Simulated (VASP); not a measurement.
# Dynamics of HgBr2 at finite temperature, part 2 of 3

Aim: follow HgBr2 in time and read averages from the run. The start is a cell from a database of measured crystal structures.

VASP 6.6.1; PBEsol; plane waves and PAW (Hg, Br).

So far. Step 2 (Relax the host): The run ended after 17 ionic steps, 0.042 eV below its first step, once forces and stress met EDIFFG = -0.02.

## (3) Molecular dynamics

System of this step: HgBr2. It takes space group Cmc2_1 (No. 36, orthorhombic). Conventional cell: a = 4.442 Å, b = 6.795 Å, c = 12.500 Å, α = 90.00°, β = 90.00°, γ = 90.00°. Hg has 6 Br at 2.51 to 3.12 Å nearest. Br has 3 Hg at 2.51 to 3.12 Å nearest. Nearest to Br lie 3 Hg at 2.51 to 3.11 Å. Farther neighbours and most contacts between anions are not listed.

Few k-points, a looser threshold and, at fixed cell, a modest cutoff make many steps affordable, at some cost in the accuracy of forces and more in that of pressure. The electronic smearing is set to the highest ionic temperature of the stage, and to no less than 300 K.

INCAR reads:

```
SYSTEM = HgBr2
PREC = Normal
ENCUT = 220
EDIFF = 1E-04
NELM = 120
ISMEAR = -1
SIGMA = 0.3447
LREAL = Auto
ALGO = VeryFast
GGA = PS
NBANDS = 128
LWAVE = .FALSE.
LCHARG = .FALSE.
NCORE = 4
IBRION = 0
NSW = 250
POTIM = 2
TEBEG = 4000
TEEND = 4000
ISYM = 0
ISIF = 2
NELMIN = 4
MAXMIX = 40
NBLOCK = 1
RANDOM_SEED = 980225 0 0
NWRITE = 1
MDALGO = 1
ANDERSEN_PROB = 0
```

POSCAR reads:

```
HgBr2
1.0
    4.4419413778     -6.7948249458      0.0000000000
    4.4419413778      6.7948249458      0.0000000000
    0.0000000000      0.0000000000     12.5004210767
Hg Br
8 16
Direct
    0.4170854481      0.0829145518      0.0043738440
    0.4170854481      0.5829145518      0.0043738440
    0.9170854482      0.0829145518      0.0043738440
    0.9170854482      0.5829145518      0.0043738440
    0.0829145518      0.4170854481      0.5043738440
    0.0829145518      0.9170854481      0.5043738440
    0.5829145519      0.4170854481      0.5043738440
    0.5829145518      0.9170854481      0.5043738440
    0.2240177403      0.2759822597      0.3748231437
    0.2240177403      0.7759822597      0.3748231437
    0.7240177403      0.2759822597      0.3748231437
    0.7240177403      0.7759822597      0.3748231437
    0.2759822597      0.2240177403      0.8748231437
    0.2759822597      0.7240177403      0.8748231437
    0.7759822597      0.2240177403      0.8748231437
    0.7759822597      0.7240177403      0.8748231437
    0.0592480438      0.4407519561      0.1328030123
    0.0592480438      0.9407519561      0.1328030123
    0.5592480438      0.4407519561      0.1328030123
    0.5592480438      0.9407519561      0.1328030123
    0.4407519562      0.0592480438      0.6328030123
    0.4407519561      0.5592480438      0.6328030123
    0.9407519562      0.0592480438      0.6328030123
    0.9407519562      0.5592480438      0.6328030123
```

KPOINTS reads:

```
Automatic mesh
0
Gamma
1 1 1
0 0 0
```

Potentials, in the order of the species: Hg and Br (PBE family, release 64).

Run with:

```
$ mpirun -np 4 vasp_gam
```

Log:

```text
[banner, memory and clock lines left out]
running    4 mpi-ranks, on    1 nodes
 distrk:  each k-point on    4 cores,    1 groups
 distr:  one band on    4 cores,    1 groups

 POSCAR found type information on POSCAR HgBr
 POSCAR found :  2 types and      24 ions
 [... a notice as in an earlier step ...]

 LDA part: xc-table for (Slater+PW92), standard interpolation
 POSCAR, INCAR and KPOINTS ok, starting setup
 FFT: planning ... GRIDC
 FFT: planning ... GRID_SOFT
 FFT: planning ... GRID
 WAVECAR not read
 prediction of wavefunctions initialized - no I/O
 entering main loop
       N       E                     dE             d eps       ncg     rms          rms(c)
RMM:   1     0.236882881293E+04    0.23688E+04   -0.50294E+04   128   0.661E+02
RMM:   2     0.611526360020E+03   -0.17573E+04   -0.18146E+04   128   0.236E+02
RMM:   3     0.171444217549E+03   -0.44008E+03   -0.53966E+03   128   0.128E+02
RMM:   4     0.276645870110E+02   -0.14378E+03   -0.13938E+03   128   0.739E+01
RMM:   5    -0.181391942285E+02   -0.45804E+02   -0.41169E+02   128   0.374E+01
RMM:   6    -0.367287823408E+02   -0.18590E+02   -0.14118E+02   128   0.212E+01
RMM:   7    -0.424459697092E+02   -0.57172E+01   -0.50304E+01   128   0.116E+01
RMM:   8    -0.446794452632E+02   -0.22335E+01   -0.18293E+01   128   0.688E+00
RMM:   9    -0.456533992355E+02   -0.97395E+00   -0.88607E+00   277   0.386E+00
RMM:  10    -0.458646807044E+02   -0.21128E+00   -0.17657E+00   274   0.154E+00
RMM:  11    -0.458944299574E+02   -0.29749E-01   -0.24678E-01   278   0.662E-01
RMM:  12    -0.458998932314E+02   -0.54633E-02   -0.52252E-02   265   0.273E-01    0.245E+01
RMM:  13    -0.413428510011E+02    0.45570E+01   -0.11788E+01   455   0.712E+00    0.185E+01
RMM:  14    -0.409302149881E+02    0.41264E+00   -0.10109E+00   348   0.171E+00    0.770E+00
RMM:  15    -0.408991669465E+02    0.31048E-01   -0.10177E-01   266   0.107E+00    0.628E-01
RMM:  16    -0.408979384213E+02    0.12285E-02   -0.16815E-02   258   0.286E-01    0.249E-01
RMM:  17    -0.408984242534E+02   -0.48583E-03   -0.20252E-03   258   0.106E-01    0.156E-01
RMM:  18    -0.408985625915E+02   -0.13834E-03   -0.50103E-04   209   0.532E-02    0.702E-02
RMM:  19    -0.408985463223E+02    0.16269E-04   -0.11363E-04   145   0.293E-02
      1 T=  4003. E= -.28998435E+02 F= -.40898546E+02 E0= -.40216610E+02  EK= 0.11900E+02 SP= 0.00E+00 SK= 0.00E+00
 bond charge predicted
       N       E                     dE             d eps       ncg     rms          rms(c)
RMM:   1    -0.407695305362E+02    0.12903E+00   -0.20642E+01   256   0.102E+01    0.845E-01
RMM:   2    -0.408815238474E+02   -0.11199E+00   -0.14356E+00   256   0.316E+00    0.651E-01
RMM:   3    -0.408989906818E+02   -0.17467E-01   -0.19594E-01   260   0.994E-01    0.576E-01
RMM:   4    -0.408980856601E+02    0.90502E-03   -0.28275E-02   262   0.395E-01    0.489E-01
RMM:   5    -0.408995383380E+02   -0.14527E-02   -0.37169E-02   256   0.337E-01    0.327E-01
RMM:   6    -0.408966902034E+02    0.28481E-02   -0.40738E-03   255   0.129E-01    0.163E-01
RMM:   7    -0.408961376593E+02    0.55254E-03   -0.50111E-03   243   0.109E-01    0.426E-02
RMM:   8    -0.408961649991E+02   -0.27340E-04   -0.34423E-04   191   0.436E-02
      2 T=  4002. E= -.28999316E+02 F= -.40896165E+02 E0= -.40198341E+02  EK= 0.11897E+02 SP= 0.00E+00 SK= 0.00E+00
[... from here on, the cycles between the ionic steps are left out ...]
      5 T=  3938. E= -.29001289E+02 F= -.40708652E+02 E0= -.39938493E+02  EK= 0.11707E+02 SP= 0.00E+00 SK= 0.00E+00
      9 T=  3761. E= -.28999855E+02 F= -.40181817E+02 E0= -.39272425E+02  EK= 0.11182E+02 SP= 0.00E+00 SK= 0.00E+00
     13 T=  3528. E= -.29000123E+02 F= -.39488283E+02 E0= -.38416197E+02  EK= 0.10488E+02 SP= 0.00E+00 SK= 0.00E+00
     17 T=  3280. E= -.28999973E+02 F= -.38752303E+02 E0= -.37519808E+02  EK= 0.97523E+01 SP= 0.00E+00 SK= 0.00E+00
     21 T=  3043. E= -.28999557E+02 F= -.38046381E+02 E0= -.36674436E+02  EK= 0.90468E+01 SP= 0.00E+00 SK= 0.00E+00
     25 T=  2819. E= -.28999456E+02 F= -.37380944E+02 E0= -.35896546E+02  EK= 0.83815E+01 SP= 0.00E+00 SK= 0.00E+00
     29 T=  2600. E= -.28999377E+02 F= -.36730099E+02 E0= -.35157189E+02  EK= 0.77307E+01 SP= 0.00E+00 SK= 0.00E+00
     33 T=  2383. E= -.28999352E+02 F= -.36084124E+02 E0= -.34440513E+02  EK= 0.70848E+01 SP= 0.00E+00 SK= 0.00E+00
     37 T=  2184. E= -.28998933E+02 F= -.35490734E+02 E0= -.33787457E+02  EK= 0.64918E+01 SP= 0.00E+00 SK= 0.00E+00
     41 T=  2033. E= -.28998601E+02 F= -.35041303E+02 E0= -.33285341E+02  EK= 0.60427E+01 SP= 0.00E+00 SK= 0.00E+00
     45 T=  1951. E= -.28998603E+02 F= -.34799365E+02 E0= -.32995628E+02  EK= 0.58008E+01 SP= 0.00E+00 SK= 0.00E+00
     49 T=  1937. E= -.28998778E+02 F= -.34757032E+02 E0= -.32910153E+02  EK= 0.57583E+01 SP= 0.00E+00 SK= 0.00E+00
     53 T=  1964. E= -.28999001E+02 F= -.34838613E+02 E0= -.32955200E+02  EK= 0.58396E+01 SP= 0.00E+00 SK= 0.00E+00
     57 T=  2003. E= -.28999119E+02 F= -.34952703E+02 E0= -.33043782E+02  EK= 0.59536E+01 SP= 0.00E+00 SK= 0.00E+00
     61 T=  2030. E= -.28999308E+02 F= -.35033235E+02 E0= -.33113023E+02  EK= 0.60339E+01 SP= 0.00E+00 SK= 0.00E+00
     65 T=  2038. E= -.28999032E+02 F= -.35058215E+02 E0= -.33138721E+02  EK= 0.60592E+01 SP= 0.00E+00 SK= 0.00E+00
     69 T=  2037. E= -.28998876E+02 F= -.35055746E+02 E0= -.33143678E+02  EK= 0.60569E+01 SP= 0.00E+00 SK= 0.00E+00
     73 T=  2052. E= -.28998257E+02 F= -.35099891E+02 E0= -.33196716E+02  EK= 0.61016E+01 SP= 0.00E+00 SK= 0.00E+00
     77 T=  2119. E= -.28997890E+02 F= -.35297687E+02 E0= -.33404577E+02  EK= 0.62998E+01 SP= 0.00E+00 SK= 0.00E+00
     81 T=  2255. E= -.28998324E+02 F= -.35702989E+02 E0= -.33825402E+02  EK= 0.67047E+01 SP= 0.00E+00 SK= 0.00E+00
     85 T=  2428. E= -.28999071E+02 F= -.36218632E+02 E0= -.34367775E+02  EK= 0.72196E+01 SP= 0.00E+00 SK= 0.00E+00
     89 T=  2581. E= -.28999876E+02 F= -.36672313E+02 E0= -.34862573E+02  EK= 0.76724E+01 SP= 0.00E+00 SK= 0.00E+00
     93 T=  2671. E= -.28999890E+02 F= -.36940760E+02 E0= -.35184060E+02  EK= 0.79409E+01 SP= 0.00E+00 SK= 0.00E+00
     97 T=  2686. E= -.28999816E+02 F= -.36983997E+02 E0= -.35286032E+02  EK= 0.79842E+01 SP= 0.00E+00 SK= 0.00E+00
    101 T=  2629. E= -.28999336E+02 F= -.36814577E+02 E0= -.35174445E+02  EK= 0.78152E+01 SP= 0.00E+00 SK= 0.00E+00
    105 T=  2522. E= -.28999008E+02 F= -.36495901E+02 E0= -.34907899E+02  EK= 0.74969E+01 SP= 0.00E+00 SK= 0.00E+00
    109 T=  2406. E= -.28998831E+02 F= -.36152982E+02 E0= -.34607226E+02  EK= 0.71542E+01 SP= 0.00E+00 SK= 0.00E+00
    113 T=  2325. E= -.28998729E+02 F= -.35910329E+02 E0= -.34393342E+02  EK= 0.69116E+01 SP= 0.00E+00 SK= 0.00E+00
    117 T=  2298. E= -.28998348E+02 F= -.35829403E+02 E0= -.34327493E+02  EK= 0.68311E+01 SP= 0.00E+00 SK= 0.00E+00
    121 T=  2328. E= -.28998529E+02 F= -.35920252E+02 E0= -.34419330E+02  EK= 0.69217E+01 SP= 0.00E+00 SK= 0.00E+00
    125 T=  2397. E= -.28998919E+02 F= -.36125110E+02 E0= -.34614529E+02  EK= 0.71262E+01 SP= 0.00E+00 SK= 0.00E+00
    129 T=  2456. E= -.28999302E+02 F= -.36299806E+02 E0= -.34772652E+02  EK= 0.73005E+01 SP= 0.00E+00 SK= 0.00E+00
    133 T=  2463. E= -.28999450E+02 F= -.36321793E+02 E0= -.34774842E+02  EK= 0.73223E+01 SP= 0.00E+00 SK= 0.00E+00
    137 T=  2407. E= -.28999179E+02 F= -.36154843E+02 E0= -.34588251E+02  EK= 0.71557E+01 SP= 0.00E+00 SK= 0.00E+00
    141 T=  2296. E= -.28998896E+02 F= -.35825634E+02 E0= -.34239903E+02  EK= 0.68267E+01 SP= 0.00E+00 SK= 0.00E+00
    145 T=  2164. E= -.28998110E+02 F= -.35432333E+02 E0= -.33830659E+02  EK= 0.64342E+01 SP= 0.00E+00 SK= 0.00E+00
    149 T=  2085. E= -.28997050E+02 F= -.35194961E+02 E0= -.33583222E+02  EK= 0.61979E+01 SP= 0.00E+00 SK= 0.00E+00
    153 T=  2127. E= -.28997475E+02 F= -.35322033E+02 E0= -.33706673E+02  EK= 0.63246E+01 SP= 0.00E+00 SK= 0.00E+00
    157 T=  2254. E= -.28998622E+02 F= -.35700203E+02 E0= -.34083283E+02  EK= 0.67016E+01 SP= 0.00E+00 SK= 0.00E+00
    161 T=  2361. E= -.28999006E+02 F= -.36017058E+02 E0= -.34393180E+02  EK= 0.70181E+01 SP= 0.00E+00 SK= 0.00E+00
    165 T=  2389. E= -.28998814E+02 F= -.36099885E+02 E0= -.34458732E+02  EK= 0.71011E+01 SP= 0.00E+00 SK= 0.00E+00
    169 T=  2333. E= -.28998270E+02 F= -.35933448E+02 E0= -.34264790E+02  EK= 0.69352E+01 SP= 0.00E+00 SK= 0.00E+00
    173 T=  2211. E= -.28997948E+02 F= -.35571780E+02 E0= -.33867995E+02  EK= 0.65738E+01 SP= 0.00E+00 SK= 0.00E+00
    177 T=  2054. E= -.28997225E+02 F= -.35105024E+02 E0= -.33362496E+02  EK= 0.61078E+01 SP= 0.00E+00 SK= 0.00E+00
    181 T=  1911. E= -.28996464E+02 F= -.34677680E+02 E0= -.32895495E+02  EK= 0.56812E+01 SP= 0.00E+00 SK= 0.00E+00
    185 T=  1834. E= -.28996095E+02 F= -.34447383E+02 E0= -.32627093E+02  EK= 0.54513E+01 SP= 0.00E+00 SK= 0.00E+00
    189 T=  1847. E= -.28996303E+02 F= -.34488050E+02 E0= -.32633562E+02  EK= 0.54917E+01 SP= 0.00E+00 SK= 0.00E+00
    193 T=  1932. E= -.28996814E+02 F= -.34740572E+02 E0= -.32857974E+02  EK= 0.57438E+01 SP= 0.00E+00 SK= 0.00E+00
    197 T=  2043. E= -.28997304E+02 F= -.35069862E+02 E0= -.33167207E+02  EK= 0.60726E+01 SP= 0.00E+00 SK= 0.00E+00
    201 T=  2138. E= -.28998045E+02 F= -.35353354E+02 E0= -.33439251E+02  EK= 0.63553E+01 SP= 0.00E+00 SK= 0.00E+00
    205 T=  2192. E= -.28998405E+02 F= -.35515290E+02 E0= -.33596861E+02  EK= 0.65169E+01 SP= 0.00E+00 SK= 0.00E+00
    209 T=  2200. E= -.28998225E+02 F= -.35539177E+02 E0= -.33619899E+02  EK= 0.65410E+01 SP= 0.00E+00 SK= 0.00E+00
    213 T=  2176. E= -.28997965E+02 F= -.35467593E+02 E0= -.33547272E+02  EK= 0.64696E+01 SP= 0.00E+00 SK= 0.00E+00
    217 T=  2148. E= -.28997514E+02 F= -.35384078E+02 E0= -.33458721E+02  EK= 0.63866E+01 SP= 0.00E+00 SK= 0.00E+00
    221 T=  2142. E= -.28997493E+02 F= -.35366244E+02 E0= -.33430317E+02  EK= 0.63688E+01 SP= 0.00E+00 SK= 0.00E+00
    225 T=  2162. E= -.28997758E+02 F= -.35425125E+02 E0= -.33473469E+02  EK= 0.64274E+01 SP= 0.00E+00 SK= 0.00E+00
    229 T=  2189. E= -.28998028E+02 F= -.35506826E+02 E0= -.33536898E+02  EK= 0.65088E+01 SP= 0.00E+00 SK= 0.00E+00
    233 T=  2204. E= -.28998146E+02 F= -.35551792E+02 E0= -.33563295E+02  EK= 0.65536E+01 SP= 0.00E+00 SK= 0.00E+00
    237 T=  2206. E= -.28997813E+02 F= -.35555830E+02 E0= -.33549064E+02  EK= 0.65580E+01 SP= 0.00E+00 SK= 0.00E+00
    241 T=  2207. E= -.28997465E+02 F= -.35559186E+02 E0= -.33535974E+02  EK= 0.65617E+01 SP= 0.00E+00 SK= 0.00E+00
    245 T=  2219. E= -.28997337E+02 F= -.35594883E+02 E0= -.33559806E+02  EK= 0.65975E+01 SP= 0.00E+00 SK= 0.00E+00
    249 T=  2242. E= -.28997547E+02 F= -.35662384E+02 E0= -.33621938E+02  EK= 0.66648E+01 SP= 0.00E+00 SK= 0.00E+00
 bond charge predicted
 prediction of wavefunctions
       N       E                     dE             d eps       ncg     rms          rms(c)
RMM:   1    -0.356812584359E+02   -0.18877E-01   -0.38267E-02   260   0.230E-01    0.484E-02
RMM:   2    -0.356815697086E+02   -0.31127E-03   -0.31038E-03   254   0.975E-02    0.313E-02
RMM:   3    -0.356816506007E+02   -0.80892E-04   -0.85982E-04   200   0.393E-02    0.271E-02
RMM:   4    -0.356816540922E+02   -0.34915E-05   -0.60686E-05   129   0.150E-02
    250 T=  2248. E= -.28997560E+02 F= -.35681654E+02 E0= -.33641112E+02  EK= 0.66841E+01 SP= 0.00E+00 SK= 0.00E+00
 bond charge predicted
 prediction of wavefunctions
 wavefunctions rotated
```

The job ended after 8.7 min (4 MPI ranks of AMD EPYC 7R43, shared host; peak memory 0.43 GiB; 35 min of CPU time).

Parts of OUTCAR (step 3):

```text
 Found      1 irreducible k-points:

   k-points           NKPTS =      1   k-points in BZ     NKDIM =      1   number of bands    NBANDS=    128

   dimension x,y,z NGX =    30 NGY =   30 NGZ =   48
   dimension x,y,z NGXF=    60 NGYF=   60 NGZF=   96

   ENCUT  =  220.0 eV  16.17 Ry    4.02 a.u.   9.82  9.82 15.12*2*pi/ulx,y,z

   NELECT =     208.0000    total number of electrons

 E-fermi :   0.7302

 k-point     1 :       0.0000    0.0000    0.0000
  band No.  band energies     occupation
    ...
    101       0.1007      1.72260
    102       0.1940      1.65143
    103       0.2901      1.56378
    104       0.4402      1.39750
    105       0.6031      1.18224
    106       1.1131      0.49545
    107       1.3055      0.31707
    108       1.4866      0.20051
    109       1.7524      0.09802
    110       2.0239      0.04581
    ...

  Total        2.5945399     -1.5431470     -1.8423378     -3.0396291     -0.8683528      6.1693054
  in kB        5.5089039     -3.2765149     -3.9117772     -6.4539477     -1.8437458     13.0990897
  external PRESSURE =      -0.5597961 kB  Pullay stress =       0.0000000 kB

  energy-cutoff  :      220.00
  volume of cell :      754.58
      direct lattice vectors                 reciprocal lattice vectors
     4.441941378 -6.794824946  0.000000000     0.112563395 -0.073585413  0.000000000
     4.441941378  6.794824946  0.000000000     0.112563395  0.073585413  0.000000000
     0.000000000  0.000000000 12.500421077     0.000000000  0.000000000  0.079997305

 POSITION                                       TOTAL-FORCE (eV/Angst)
 -----------------------------------------------------------------------------------
      2.25709     -0.58989      0.38402         0.672616      0.173096      0.303510
      6.13159      1.61321     11.12442         0.508110     -0.233101      0.447439
      7.32712     -1.64075     12.19678         0.107282      0.180753     -0.149299
      6.76644     -2.68979      2.62025        -0.774798     -1.150441     -0.316034
      6.37295     -3.34107      7.79988        -0.428453     -0.465858      0.890136
      2.06986     -1.53074      7.10980        -0.517195      0.854533     -0.588359
      5.74012     -0.82601      4.71224        -0.505412      1.075037      0.025193
      4.23713      1.85237      4.47211         0.381833      0.420178     -0.574711
      1.97653      0.55262      4.86366        -0.850028     -0.284972     -0.095266
      3.22662      4.44464      5.85743         0.189438     -0.420606     -0.733757
      4.61183     -3.18619      4.19125        -0.157963     -0.518841     -0.168785
      5.71304      3.97037      3.70139         0.503629     -1.353614      0.829820
      1.51561     -1.14686     10.39172        -0.247566     -0.669073      0.730986
      3.90803      0.97248     10.22596         1.792616      0.004050      0.080808
      3.73715     -4.84852      0.20125         0.047437     -0.401650     -0.569761
      5.37081     -2.32266     10.50476         0.218315      0.652811      0.047840
      2.45341      2.37028      0.37631        -0.111037     -0.342494      0.808346
      4.00899      5.95828      2.53727        -0.007800      1.412281     -0.555393
      4.61736     -0.50685      1.87149        -0.262182      0.230533     -0.200496
      5.59276      3.67484      0.49112        -0.538813      0.309381      0.010631
      3.42582     -3.36639      8.13767         0.297760     -0.480466     -0.132265
      4.38014      0.75829      6.89199         0.785407     -0.411111      0.944270
      1.42063      1.46750      9.65897        -1.226119      1.227440     -1.145789
      3.90677      5.69615      8.41252         0.142189      0.198194      0.127199
 -----------------------------------------------------------------------------------
    total drift:                                0.019266      0.006059      0.016265

  FREE ENERGIE OF THE ION-ELECTRON SYSTEM (eV)
  ---------------------------------------------------
  free  energy   TOTEN  =       -35.6816540922 eV

  energy  without entropy=      -31.6005701049  energy(sigma->0) =      -33.64111210

[... 3 further parts left out ...]
```

Rows from the run:

| time (fs) | T (K) | potential (meV/atom) | conserved (meV/atom) |
| --- | --- | --- | --- |
| 2.0 | 4003 | 0.0 | 0.00 |
| 36.0 | 3220 | 97.0 | -0.06 |
| 68.0 | 2330 | 207.1 | -0.03 |
| 102.0 | 1947 | 254.6 | -0.02 |
| 134.0 | 2038 | 243.4 | -0.02 |
| 168.0 | 2385 | 200.4 | -0.02 |
| 202.0 | 2629 | 170.2 | -0.04 |
| 234.0 | 2298 | 211.2 | 0.00 |
| 268.0 | 2455 | 191.7 | -0.04 |
| 300.0 | 2083 | 237.8 | 0.06 |
| 334.0 | 2370 | 202.2 | -0.01 |
| 368.0 | 1845 | 267.4 | 0.10 |
| 400.0 | 2117 | 233.6 | 0.03 |
| 434.0 | 2148 | 229.8 | 0.04 |
| 466.0 | 2204 | 222.8 | 0.01 |
| 500.0 | 2248 | 217.4 | 0.04 |

Mean square displacement at the end: Hg 5.9 Å², Br 3.5 Å².

Positions (Å) and forces (eV/Å) at 500.0 fs:

```xyz
24
Lattice="4.442 -6.795 0.000 4.442 6.795 0.000 0.000 0.000 12.500" Properties=species:S:1:pos:R:3:forces:R:3 pbc="T T T"
Hg    2.257   -0.590    0.384    0.673    0.173    0.304
Hg    6.132    1.613   11.124    0.508   -0.233    0.447
Hg    7.327   -1.641   12.197    0.107    0.181   -0.149
Hg    6.766   -2.690    2.620   -0.775   -1.150   -0.316
Hg    6.373   -3.341    7.800   -0.428   -0.466    0.890
Hg    2.070   -1.531    7.110   -0.517    0.855   -0.588
Hg    5.740   -0.826    4.712   -0.505    1.075    0.025
Hg    4.237    1.852    4.472    0.382    0.420   -0.575
Br    1.977    0.553    4.864   -0.850   -0.285   -0.095
Br    3.227    4.445    5.857    0.189   -0.421   -0.734
Br    4.612   -3.186    4.191   -0.158   -0.519   -0.169
Br    5.713    3.970    3.701    0.504   -1.354    0.830
Br    1.516   -1.147   10.392   -0.248   -0.669    0.731
Br    3.908    0.972   10.226    1.793    0.004    0.081
Br    3.737   -4.849    0.201    0.047   -0.402   -0.570
Br    5.371   -2.323   10.505    0.218    0.653    0.048
Br    2.453    2.370    0.376   -0.111   -0.342    0.808
Br    4.009    5.958    2.537   -0.008    1.412   -0.555
Br    4.617   -0.507    1.871   -0.262    0.231   -0.200
Br    5.593    3.675    0.491   -0.539    0.309    0.011
Br    3.426   -3.366    8.138    0.298   -0.480   -0.132
Br    4.380    0.758    6.892    0.785   -0.411    0.944
Br    1.421    1.468    9.659   -1.226    1.227   -1.146
Br    3.907    5.696    8.413    0.142    0.198    0.127
```

This step gave:

```yaml
electronic_cycles: 1019
electrons: 208
mean_temperature_over_the_second_half: 2183 K
mean_potential_energy_over_the_second_half: -1.479 eV/atom
drift_of_conserved_energy: 0.2118 meV/atom/ps
```

Second half of the stage. Table of pair distribution g(r) by r; read off at these points:

| r (Å) | Br-Br | Br-Hg | Hg-Hg |
| --- | --- | --- | --- |
| 0.04 | 0 | 0 | 0 |
| 0.30 | 0 | 0 | 0 |
| 0.64 | 0 | 0 | 0 |
| 0.90 | 0 | 0 | 0 |
| 1.16 | 0 | 0 | 0 |
| 1.41 | 0 | 0 | 0 |
| 1.76 | 0 | 0 | 0 |
| 2.01 | 0 | 0 | 0 |
| 2.27 | 0 | 0.166 | 0 |
| 2.61 | 0.325 | 3.75 | 0.701 |
| 2.87 | 0.767 | 1.64 | 1.58 |
| 3.13 | 1.21 | 1.59 | 0.699 |
| 3.21 | 1.94 | 1.26 | 0.463 |
| 3.39 | 1.37 | 1.30 | 0.358 |
| 3.73 | 1.03 | 0.714 | 0.541 |
| 3.99 | 1.23 | 1.15 | 0.603 |
| 4.07 | 1.46 | 0.908 | 0.371 |
| 4.24 | 1.31 | 0.817 | 1.03 |
| 4.50 | 1.37 | 0.701 | 0.845 |
| 4.59 | 1.29 | 0.846 | 0.651 |
| 4.84 | 1.19 | 0.788 | 0.758 |
| 4.93 | 1.30 | 0.908 | 1.44 |
| 5.10 | 0.881 | 1.08 | 0.921 |
| 5.36 | 0.936 | 1.05 | 1.24 |
| 5.70 | 1.01 | 0.974 | 1.16 |
| 5.79 | 1.07 | 1.28 | 1.02 |
| 5.96 | 1.01 | 1.04 | 1.25 |

From every step, with the plain mean of all displacements taken off; figures from the saved frames alone differ a little. Mean square displacement against time:

| time (fs) | Hg (Å²) | Br (Å²) |
| --- | --- | --- |
| 20 | 0.0144 | 0.0524 |
| 40 | 0.0558 | 0.189 |
| 60 | 0.123 | 0.371 |
| 80 | 0.213 | 0.557 |
| 100 | 0.322 | 0.714 |
| 120 | 0.447 | 0.839 |
| 140 | 0.582 | 0.943 |
| 160 | 0.719 | 1.04 |
| 180 | 0.858 | 1.15 |
| 200 | 1.01 | 1.30 |
| 220 | 1.19 | 1.47 |
| 240 | 1.40 | 1.66 |
| 260 | 1.65 | 1.83 |
| 280 | 1.94 | 2.00 |
| 300 | 2.25 | 2.17 |
| 320 | 2.57 | 2.33 |
| 340 | 2.90 | 2.48 |
| 360 | 3.24 | 2.62 |
| 380 | 3.58 | 2.76 |
| 400 | 3.93 | 2.91 |
| 420 | 4.31 | 3.07 |
| 440 | 4.71 | 3.23 |
| 460 | 5.12 | 3.37 |
| 480 | 5.56 | 3.46 |

(Continued in part 3 of 3.)

[Lines on the potential files, build, host, timing and source positions are cut from VASP's logs without a mark.]

[Logs are printed without paths, hosts, clocks, repeated set-up lines and the standing remarks that a program may print on its own settings, such as how far it seeks lower states.]

[Hosts, paths, dates, database ids (printed as entryN), source tags and the programs' standing remarks are cut or masked in the printed files.]

[Runs that stopped without an error message from VASP are left out.]
